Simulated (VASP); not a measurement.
# TiOs in VASP: notebook

The runs below take TiOs through electric field gradients, with PBEsol.

Program: VASP 6.6.1. These are calculated values, not measurements. Logs are shortened: lines on timing, memory, paths and dates and some standing lists are left out, and cuts for length are marked.

## 1. The cell of the first run

The structure is tetragonal, space group P4/mmm (No. 123). The conventional cell has a = 3.080 Å, b = 3.080 Å, c = 3.142 Å, α = 90.00°, β = 90.00°, γ = 90.00°. Within 3.5 Å of Ti (site symmetry 4/mmm) lie 8 Os at 2.69 Å and 6 Ti at 3.08 to 3.14 Å. Within 3.5 Å of Os (site symmetry 4/mmm) lie 8 Ti at 2.69 Å and 6 Os at 3.08 to 3.14 Å.

## 2. Electric field gradients, PBEsol (zz strain of +2 %)

File INCAR:

```
SYSTEM = TiOs
PREC = Accurate ; ENCUT = 520
EDIFF = 1E-8 ; ISMEAR = -1
SIGMA = 0.03 ; LREAL = .False.
LASPH = .True. ; NELM = 60
ALGO = Normal ; ISIF = 2
LWAVE = .False. ; LCHARG = .False.
GGA = PS ; LEFG = .True.
NBANDS = 17
```

File KPOINTS:

```
Automatic mesh
0
Gamma
  13 13 13
  0 0 0
```

File POSCAR:

```
TiOs
1.0
    3.0800000000      0.0000000000      0.0000000000
    0.0000000000      3.0800000000      0.0000000000
    0.0000000000      0.0000000000      3.1416000000
Ti Os
1 1
Direct
    0.5000000000      0.5000000000      0.5000000000
    0.0000000000      0.0000000000      0.0000000000
```

Potentials or basis: VASP PAW PBE potentials, release 64 (Ti_sv, Os).

The run is started by

```
> cat potpaw_PBE.64/Ti_sv/POTCAR potpaw_PBE.64/Os/POTCAR > POTCAR
> mpirun -np 1 vasp_std > vasp.out
```

OUTCAR:

```text
SYSTEM = TiOs
   PREC = Accurate
   ENCUT = 520
   EDIFF = 1E-8
   ISMEAR = -1
   LREAL = .False.
   LASPH = .True.
   NELM = 60
   ISIF = 2
   GGA = PS

 ion  position               nearest neighbor table
   1  0.500  0.500  0.500-   2 2.69   2 2.69   2 2.69   2 2.69   2 2.69   2 2.69   2 2.69   2 2.69

   2  0.000  0.000  0.000-   1 2.69   1 2.69   1 2.69   1 2.69   1 2.69   1 2.69   1 2.69   1 2.69

  LATTYP: Found a simple tetragonal cell.
 ALAT       =     3.0800000000
 C/A-ratio  =     1.0200000000

  Lattice vectors:

 A1 = (   3.0800000000,   0.0000000000,   0.0000000000)
 A2 = (   0.0000000000,   3.0800000000,   0.0000000000)
 A3 = (   0.0000000000,   0.0000000000,   3.1416000000)

Analysis of symmetry for initial positions (statically):
=====================================================================
 Subroutine PRICEL returns:
 Original cell was already a primitive cell.

 Routine SETGRP: Setting up the symmetry group for a
 simple tetragonal supercell.

 Subroutine GETGRP returns: Found 16 space group operations
 (whereof 16 operations were pure point group operations)
 out of a pool of 16 trial point group operations.

The static configuration has the point symmetry D_4h.

Analysis of symmetry for dynamics (positions and initial velocities):
=====================================================================
 Subroutine PRICEL returns:
 Original cell was already a primitive cell.

 Routine SETGRP: Setting up the symmetry group for a
 simple tetragonal supercell.

 Subroutine GETGRP returns: Found 16 space group operations
 (whereof 16 operations were pure point group operations)
 out of a pool of 16 trial point group operations.

The dynamic configuration has the point symmetry D_4h.

 Subroutine INISYM returns: Found 16 space group operations
 (whereof 16 operations are pure point group operations),
 and found     1 'primitive' translations

----------------------------------------------------------------------------------------

                                     Primitive cell

  volume of cell :      29.8025

  direct lattice vectors                    reciprocal lattice vectors
     3.080000000  0.000000000  0.000000000     0.324675325  0.000000000  0.000000000
     0.000000000  3.080000000  0.000000000     0.000000000  0.324675325  0.000000000
     0.000000000  0.000000000  3.141600000     0.000000000  0.000000000  0.318309142

  length of vectors
     3.080000000  3.080000000  3.141600000     0.324675325  0.324675325  0.318309142

  position of ions in fractional coordinates (direct lattice)
     0.500000000  0.500000000  0.500000000
     0.000000000  0.000000000  0.000000000

  ion indices of the primitive-cell ions
   primitive index   ion index
                 1           1
                 2           2

----------------------------------------------------------------------------------------

 KPOINTS: Automatic mesh

Automatic generation of k-mesh.
 Grid dimensions read from file:
 generate k-points for:   13   13   13

 Generating k-lattice:

  Cartesian coordinates                     Fractional coordinates (reciprocal lattice)
     0.024975025  0.000000000  0.000000000     0.076923077  0.000000000  0.000000000
     0.000000000  0.024975025  0.000000000     0.000000000  0.076923077  0.000000000
     0.000000000  0.000000000  0.024485319     0.000000000  0.000000000  0.076923077

  Length of vectors
     0.024975025  0.024975025  0.024485319

  Shift w.r.t. Gamma in fractional coordinates (k-lattice)
     0.000000000  0.000000000  0.000000000

 Subroutine IBZKPT returns following result:
 ===========================================

 Found    196 irreducible k-points:

 Following reciprocal coordinates:
            Coordinates               Weight
  0.000000  0.000000  0.000000      1.000000
  0.076923  0.000000  0.000000      4.000000
  0.153846  0.000000  0.000000      4.000000
  0.230769  0.000000  0.000000      4.000000
  0.307692  0.000000  0.000000      4.000000
  0.384615  0.000000  0.000000      4.000000
[... 16 lines left out ...]
  0.307692  0.307692  0.000000      4.000000
  0.384615  0.307692  0.000000      8.000000
 [... further k-points ...]
   k-points           NKPTS =    196   k-points in BZ     NKDIM =    196   number of bands    NBANDS=     17
   number of dos      NEDOS =    301   number of ions     NIONS =      2
   total plane-waves  NPLWV =  13824
   dimension x,y,z NGX =    24 NGY =   24 NGZ =   24
   dimension x,y,z NGXF=    48 NGYF=   48 NGZF=   48
   ions per type =               1   1
   NGX,Y,Z   is equivalent  to a cutoff of  12.95, 12.95, 12.70 a.u.
   NGXF,Y,Z  is equivalent  to a cutoff of  25.91, 25.91, 25.40 a.u.
 SYSTEM =  TiOs
   PREC   = accura    normal or accurate (medium, high low for compatibility)
   ISTART =      0    job   : 0-new  1-cont  2-samecut
   ICHARG =      2    charge: 1-file 2-atom 10-const
   ISPIN  =      1    spin polarized calculation?
   LNONCOLLINEAR =      F non collinear calculations
   LSORBIT =      F    spin-orbit coupling
   LASPH  =      T    aspherical Exc in radial PAW
   ENCUT  =  520.0 eV  38.22 Ry    6.18 a.u.   5.73  5.73  5.84*2*pi/ulx,y,z
   NELM   =     60;   NELMIN=  2; NELMDL= -5     # of ELM steps
   EDIFF  = 0.1E-07   stopping-criterion for ELM
   LREAL  =      F    real-space projection
   EDIFFG = 0.1E-06   stopping-criterion for IOM
   NSW    =      0    number of steps for IOM
   IBRION =     -1    ionic relax: 0-MD 1-quasi-New 2-CG
   NFREE  =      0    steps in history (QN), initial steepest desc. (CG)
   ISIF   =      2    stress and relaxation
   ISYM   =      2    0-nonsym 1-usesym 2-fastsym
   POTIM  = 0.5000    time-step for ionic-motion
   TEBEG  =    0.0;   TEEND  =   0.0 temperature during run
   PSTRESS=    0.0 pullay stress
   NELECT =      20.0000    total number of electrons
   NUPDOWN=      -1.0000    fix difference up-down
   EMIN   =  10.00;   EMAX   =-10.00  energy-range for DOS
   EFERMI =   0.00;   METHOD = LEGACY
   ISMEAR =    -1;   SIGMA  =   0.03  broadening in eV -4-tet -1-fermi 0-gaus
   EFERMI_NEDOS =   21; number of points for ismear=-14 and -15
   IALGO  =     38    algorithm
   IMIX   =      4    mixing-type and parameters
     AMIX     =   0.40;   BMIX     =  1.00
     AMIX_MAG =   1.60;   BMIX_MAG =  1.00
  volume/ion in A,a.u.               =      14.90       100.56
  Fermi-wavevector in a.u.,A,eV,Ry     =   1.433290  2.708525 27.950722  2.054320
  Thomas-Fermi vector in A             =   2.552824
   LORBIT       =      0    0 simple, 1 ext, 2 COOP (PROOUT), +10 PAW based schemes
   GGA     = PS    functional components
   LHFCALC =     F    Hartree Fock is set to
   AEXX    =    0.0000 exact exchange contribution
   IVDW    =     0    specifies the selected vdW correction
   LEPSILON=     F    determine dielectric tensor
   LRPA    =     F    only Hartree local field effects (RPA)
 non-spin polarized calculation
  energy-cutoff  :      520.00
  volume of cell :       29.80
 maximum number of plane-waves:       816
 NGX is ok and might be reduce to    24
   NGX = 11   NGY = 11   NGZ = 11

 number of electron      20.0000001 magnetization

 Free energy of the ion-electron system (eV)
  ---------------------------------------------------
  ext. energy  EPLUGINS =         0.00000000
  ---------------------------------------------------
  free energy    TOTEN  =       -21.98357750 eV

  energy without entropy =      -21.98262528  energy(sigma->0) =      -21.98310139

 E-fermi :   9.0160     XC(G=0): -13.1174

 val. band max:        8.9986058298   @ k =   0.4615   0.0000   0.3846
 cond. band min:       9.0597919795   @ k =   0.0769   0.0769   0.3846
 fundamental gap:      0.0611861497
 Fermi energy:         9.0159836617

 k-point     1 :       0.0000    0.0000    0.0000
  band No.  band energies     occupation
      1     -47.8070      2.00000
      2     -24.0585      2.00000
      3     -24.0435      2.00000
      4     -24.0435      2.00000
      5       0.5584      2.00000
      6       3.8436      2.00000
[... 9 lines left out ...]
     16      17.4292      0.00000
     17      18.0265      0.00000

 k-point     2 :       0.0769    0.0000    0.0000
  band No.  band energies     occupation
      1     -47.8055      2.00000
      2     -24.0581      2.00000
      3     -24.0577      2.00000
      4     -24.0431      2.00000
      5       0.6872      2.00000
      6       3.9108      2.00000
[... 9 lines left out ...]
     16      17.5417      0.00000
     17      17.8770      0.00000
[... 421 lines left out ...]
 k-point    24 :       0.3846    0.3077    0.0000
  band No.  band energies     occupation
      1     -47.7720      2.00000
      2     -24.2250      2.00000
      3     -24.1742      2.00000
      4     -24.0367      2.00000
      5       3.5695      2.00000
      6       4.4710      2.00000
[... 9 lines left out ...]
     16      13.7183      0.00000
     17      18.5038      0.00000

 [... further k-points ...]
[... 5 lines left out ...]
  --------------------------------------------------------------------------------------
  -------------------------------------------------------------------------------------
  Total       -1.3604557     -1.3604557     -2.5108515      0.0000000      0.0000000     -0.0000000
  in kB      -73.1379307    -73.1379307   -134.9830664      0.0000000      0.0000000     -0.0000000
  external PRESSURE =     -93.7529759 kB  Pullay stress =       0.0000000 kB

 VOLUME and BASIS-vectors are now :
 -----------------------------------------------------------------------------
  energy-cutoff  :      520.00
  volume of cell :       29.80
      direct lattice vectors                 reciprocal lattice vectors
     3.080000000  0.000000000  0.000000000     0.324675325  0.000000000  0.000000000
     0.000000000  3.080000000  0.000000000     0.000000000  0.324675325  0.000000000
     0.000000000  0.000000000  3.141600000     0.000000000  0.000000000  0.318309142

 POSITION                                       TOTAL-FORCE (eV/Angst)
 -----------------------------------------------------------------------------------
      1.54000      1.54000      1.57080         0.000000      0.000000      0.000000
      0.00000      0.00000      0.00000         0.000000      0.000000      0.000000
 -----------------------------------------------------------------------------------
    total drift:                                0.000000      0.000000     -0.000000

  FREE ENERGIE OF THE ION-ELECTRON SYSTEM (eV)
  ---------------------------------------------------
  free  energy   TOTEN  =       -21.9835775021 eV

  energy  without entropy=      -21.9826252771  energy(sigma->0) =      -21.98310139

 Electric field gradients (V/A^2)
---------------------------------------------------------------------
 ion       V_xx      V_yy      V_zz      V_xy      V_xz      V_yz
---------------------------------------------------------------------
   1      -0.128    -0.128     0.257    -0.000     0.000     0.000
   2     -25.314   -25.314    50.629     0.000     0.000    -0.000
---------------------------------------------------------------------

 Electric field gradients after diagonalization (V/A^2)
 (convention: |V_zz| > |V_xx| > |V_yy|)
----------------------------------------------------------------------
 ion       V_xx      V_yy      V_zz     asymmetry (V_yy - V_xx)/ V_zz
----------------------------------------------------------------------
   1      -0.128    -0.128     0.257       0.000
   2     -25.314   -25.314    50.629       0.000
----------------------------------------------------------------------

           NMR quadrupolar parameters

 Cq : quadrupolar parameter    Cq=e*Q*V_zz/h
 eta: asymmetry parameters     (V_yy - V_xx)/ V_zz
 Q  : nuclear electric quadrupole moment in mb (millibarn)
----------------------------------------------------------------------
 ion       Cq(MHz)       eta       Q (mb)
----------------------------------------------------------------------
   1       0.001       0.000       1.000
   2       0.122       0.000       1.000
----------------------------------------------------------------------
```

Run time: 2.6 min. Hardware: 1 thread of Oxide Virtual Turin-like, shared host; peak memory 0.19 GiB.

What came out:

| Quantity | Value |
| --- | --- |
| Free energy | -21.9836 eV |
| Pressure | -9.4 GPa |
| Band gap on the k mesh | zero (bands 10 and 11 overlap by 1.03 eV) |
| Largest electric field gradient by atom | Ti +0.3; Os +50.6 V/Å² |

Electric field gradients, principal values (V/Å²):
| atom | least | middle | greatest (by size) |
| --- | --- | --- | --- |
| 1 Ti | -0.128 | -0.128 | 0.257 |
| 2 Os | -25.314 | -25.314 | 50.629 |

Caveat: the cell differs from its parent crystal (zz strain of +2 %); the stress differs along the axes, from -13 to -7 GPa; without QUAD_EFG the Cq values of the log hold for a quadrupole moment of 1 mb, not for the nuclei; the PAW data sets were made with another functional, which shifts forces and pressure a little; spin-orbit coupling is left out, which moves the levels of the heavy elements.

[end of part 1 of 2]

The gap in the log of VASP goes by the Fermi energy; the results here count the filled bands.